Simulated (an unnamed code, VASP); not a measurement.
# MoSe2 in two plane-wave programs, part 3 of 3

Wanted: the spread between two codes on one cell, functional and k mesh. Of the first pair: The cell is taken from a series of runs on this material, whose earlier steps may have relaxed, scaled, displaced or heated it; both programs get it as it stands.

VASP 6.6.1 and the unnamed code.

So far. Step 6 (VASP: single point, LDA, start cell, pair 2): The run ends at a pressure of 3.42 GPa, with forces up to 0.41 eV/Å.

### 8. The unnamed code: relaxation, LDA

Level of this step: the unnamed code beside VASP: Kohn-Sham DFT, plane waves, LDA (unnamed code).

The two programs are compared at the cell with which this relaxation starts, whose forces are those of its first step. The cell compared in this pair holds 104.78 Å³, against 114.10 Å³ for the pair before.

The structure compared here is the start of the unnamed-code relaxation; VASP solves that cell, so the two are compared at the walk's first step.

The input, input.yaml:

```yaml
crystal:
  lattice:
    - [3.1722508643, 0.0, 0.0]
    - [-1.5861254322, 2.7472498357, 0.0]
    - [0.0, 0.0, 12.0233541603]
  atoms:
    - { symbol: Se, position: [0.3333333333, 0.6666666667, 0.6126159071] }
    - { symbol: Se, position: [0.6666666667, 0.3333333333, 0.1126159071] }
    - { symbol: Se, position: [0.3333333333, 0.6666666667, 0.8873840929] }
    - { symbol: Se, position: [0.6666666667, 0.3333333333, 0.3873840929] }
    - { symbol: Mo, position: [0.3333333333, 0.6666666667, 0.25] }
    - { symbol: Mo, position: [0.6666666667, 0.3333333333, 0.75] }
kpoints:
  mp_grid: { grid: [12, 12, 3] }
hamiltonian:
  xc: lda
  pseudopotentials: { kind: paw, paw: { folder: soft_1 }, xc_functional: pbe }
scf:
  occupations: { method: gaussian, width: 0.02 }
output:
  forces: true
  stress: true
  eigenvalues: true
relax:
  adjacent_minimum: "off"
  f_tol: 0.001
  max_steps: 60
  cell: { stress_tol: 0.01, fix: [volume] }
```

On the command line:

```sh
dft run input.yaml --threads 8 --pin off --max-ram 16384MiB --backend cpu --events-out ev --progress --plain --runs-dir out
```

Numbers of over 12 decimals in the logs are rounded to 6 here.

Output:

```text
[...]
Crystal: 6 atoms, lattice volume = 104.783 Å³
Basis set: ecut = 420 eV, 2069 PW (Γ)
Bands: 56, of which v1, the nominal top of the filled ones, is band 46 counted from 1 (45 counted from 0)
Symmetry: 24 space group operations
[...]
k-points: 38 of 432
[...]
- [3.177289, 2.8913381505410062e-11, 0.0]
    - [-1.588644, 2.751613, 0.0]
    - [0.0, 0.0, 11.985257]
  atoms:
    - { symbol: Se, position: [0.333333, 0.666667, 0.610992] }
    - { symbol: Se, position: [0.666667, 0.333333, 0.110992] }
    - { symbol: Se, position: [0.333333, 0.666667, 0.889008] }
    - { symbol: Se, position: [0.666667, 0.333333, 0.389008] }
    - { symbol: Mo, position: [0.333333, 0.666667, 0.25] }
    - { symbol: Mo, position: [0.666667, 0.333333, 0.75] }
[key lines of the parts left out:]
SCF converged after 9 iterations
Free energy (F): -31222.968853 eV
Fermi energy:    14.882152 eV
P = ⅓ Tr σ = 7.9603 GPa (79.603 kbar)
```

It took 12 s on 8 threads of Arm Neoverse V1, shared host; peak memory 0.7 GiB.

### 9. VASP: single point, LDA, start cell, pair 3

The same cell, functional (in two slightly different forms), mesh and smearing now go to VASP, with its own data sets.

The input, INCAR:

```
SYSTEM = MoSe2
PREC = Accurate
ENCUT = 400
EDIFF = 1E-06
NELM = 120
ISMEAR = 0
SIGMA = 0.02
LREAL = .FALSE.
ALGO = Normal
GGA = CA
NBANDS = 32
LASPH = .TRUE.
LORBIT = 11
LWAVE = .FALSE.
LCHARG = .FALSE.
ISIF = 2
GGA_COMPAT = .FALSE.
EFERMI = MIDGAP
KPAR = 2
```

The input, POSCAR:

```
MoSe2
1.0
    3.1722510000      0.0000000000      0.0000000000
   -1.5861250000      2.7472500000      0.0000000000
    0.0000000000      0.0000000000     12.0233540000
Se Mo
4 2
Direct
    0.3333332283      0.6666666667      0.6126159140
    0.6666664565      0.3333333333      0.1126159140
    0.3333332283      0.6666666667      0.8873840860
    0.6666664565      0.3333333333      0.3873840860
    0.3333332283      0.6666666667      0.2500000416
    0.6666664565      0.3333333333      0.7500000416
```

The input, KPOINTS:

```
Automatic mesh
0
Gamma
12 12 3
0 0 0
```

Potentials, in the order of the species: Se and Mo_sv (LDA family, release 64).

On the command line:

```sh
mpirun -np 2 vasp_std
```

Output:

```text
[... set-up lines as in an earlier step ...]
 entering main loop
       N       E                     dE             d eps       ncg     rms          rms(c)
DAV:   1     0.401117021003E+03    0.40112E+03   -0.25515E+04  2728   0.126E+03
DAV:   2    -0.233744704116E+02   -0.42449E+03   -0.41273E+03  2904   0.364E+02
DAV:   3    -0.464018073045E+02   -0.23027E+02   -0.22518E+02  3080   0.729E+01
DAV:   4    -0.467971086271E+02   -0.39530E+00   -0.39421E+00  2808   0.952E+00
[...]
DAV:  12    -0.449871438972E+02    0.76581E-05   -0.50913E-05  2984   0.393E-02    0.202E-02
DAV:  13    -0.449871436266E+02    0.27056E-06   -0.15193E-05  2688   0.198E-02    0.113E-02
DAV:  14    -0.449871434424E+02    0.18424E-06   -0.20511E-06  2040   0.915E-03
   1 F= -.44987143E+02 E0= -.44987143E+02  d E =-.315972E-47
```

OUTCAR, selected parts (step 9):

```text
  Total        6.4730963      6.4730965      7.1896077      0.0000012     -0.0000000      0.0000000
  in kB       98.9763178     98.9763212    109.9320729      0.0000180     -0.0000000      0.0000000
  external PRESSURE =     102.6282373 kB  Pullay stress =       0.0000000 kB

 POSITION                                       TOTAL-FORCE (eV/Angst)
 -----------------------------------------------------------------------------------
      0.00000      1.83150      7.36570        -0.000000     -0.000000     -0.440971
      1.58613      0.91575      1.35402         0.000000      0.000000     -0.440971
      0.00000      1.83150     10.66933        -0.000000     -0.000000      0.440971
      1.58613      0.91575      4.65766         0.000000      0.000000      0.440971
      0.00000      1.83150      3.00584         0.000000     -0.000000     -0.000000
      1.58613      0.91575      9.01752        -0.000000      0.000000     -0.000000
 -----------------------------------------------------------------------------------
    total drift:                                0.002095      0.000190     -0.001006

  FREE ENERGIE OF THE ION-ELECTRON SYSTEM (eV)
  ---------------------------------------------------
  free  energy   TOTEN  =       -44.9871434424 eV

  energy  without entropy=      -44.9871434424  energy(sigma->0) =      -44.98714344

[... 1 part as in an earlier step ...]

[... 2 further parts left out ...]
[key lines of the parts left out:]
E-fermi :   8.7133
```

The run ends at a pressure of 10.26 GPa, with forces up to 0.44 eV/Å.

### 10. Differences

What differs besides the data sets and the points named for the pairs above, as far as they apply: the data sets hold 92 valence electrons in the unnamed code (on its PAW soft_1 files) and 52 in VASP. Total energies have different zeros and are not compared.

Forces (eV/Å; atoms numbered as in POSCAR):

```
atom       unnamed x, y, z          VASP x, y, z
 Se1  0.000, 0.000, -0.352  0.000, 0.000, -0.441
 Se2  0.000, 0.000, -0.352  0.000, 0.000, -0.441
 Se3   0.000, 0.000, 0.352   0.000, 0.000, 0.441
 Se4   0.000, 0.000, 0.352   0.000, 0.000, 0.441
 Mo5   0.000, 0.000, 0.000   0.000, 0.000, 0.000
 Mo6   0.000, 0.000, 0.000   0.000, 0.000, 0.000
```

The forces differ by 42 meV/Å r.m.s., which is 20.1 % of the r.m.s. force of 0.208 eV/Å (both taken over all components).

### 11. What came out

```
difference in volume (relaxation of cell and atoms, LDA)        : -0.33 %
r.m.s. force difference (single point, LDA, start cell, pair 2) : 40 meV/Å
r.m.s. force difference (single point, LDA, start cell, pair 3) : 20 % of the r.m.s. force
```

The r.m.s. force difference is 20 % of the r.m.s. force (single point, LDA, start cell, pair 3), beyond the 3 % picked in this series as the mark of a large difference. The data sets hold unlike numbers of valence electrons (92 in the unnamed code and 52 in VASP), so part of the differences may come from the potentials. What causes the difference of the single point, LDA, start cell, pair 2 pair stays open here. What causes the difference of the single point, LDA, start cell, pair 3 pair stays open here. 1 further pair of this series is not shown here. Such differences can come from data sets, numerical settings and the points named under the comparisons, not from the functional's error against experiment.

[Lines on the potential files, build, host, timing and source positions are cut from VASP's logs without a mark.]

[Logs are printed without paths, hosts, clocks, repeated set-up lines and the standing remarks that a program may print on its own settings, such as how far it seeks lower states.]

[Hosts, paths, dates, database ids (printed as entryN), source tags and the programs' standing remarks are cut or masked in the printed files.]

[VASP runs that did not converge can be left out without a line of their own.]
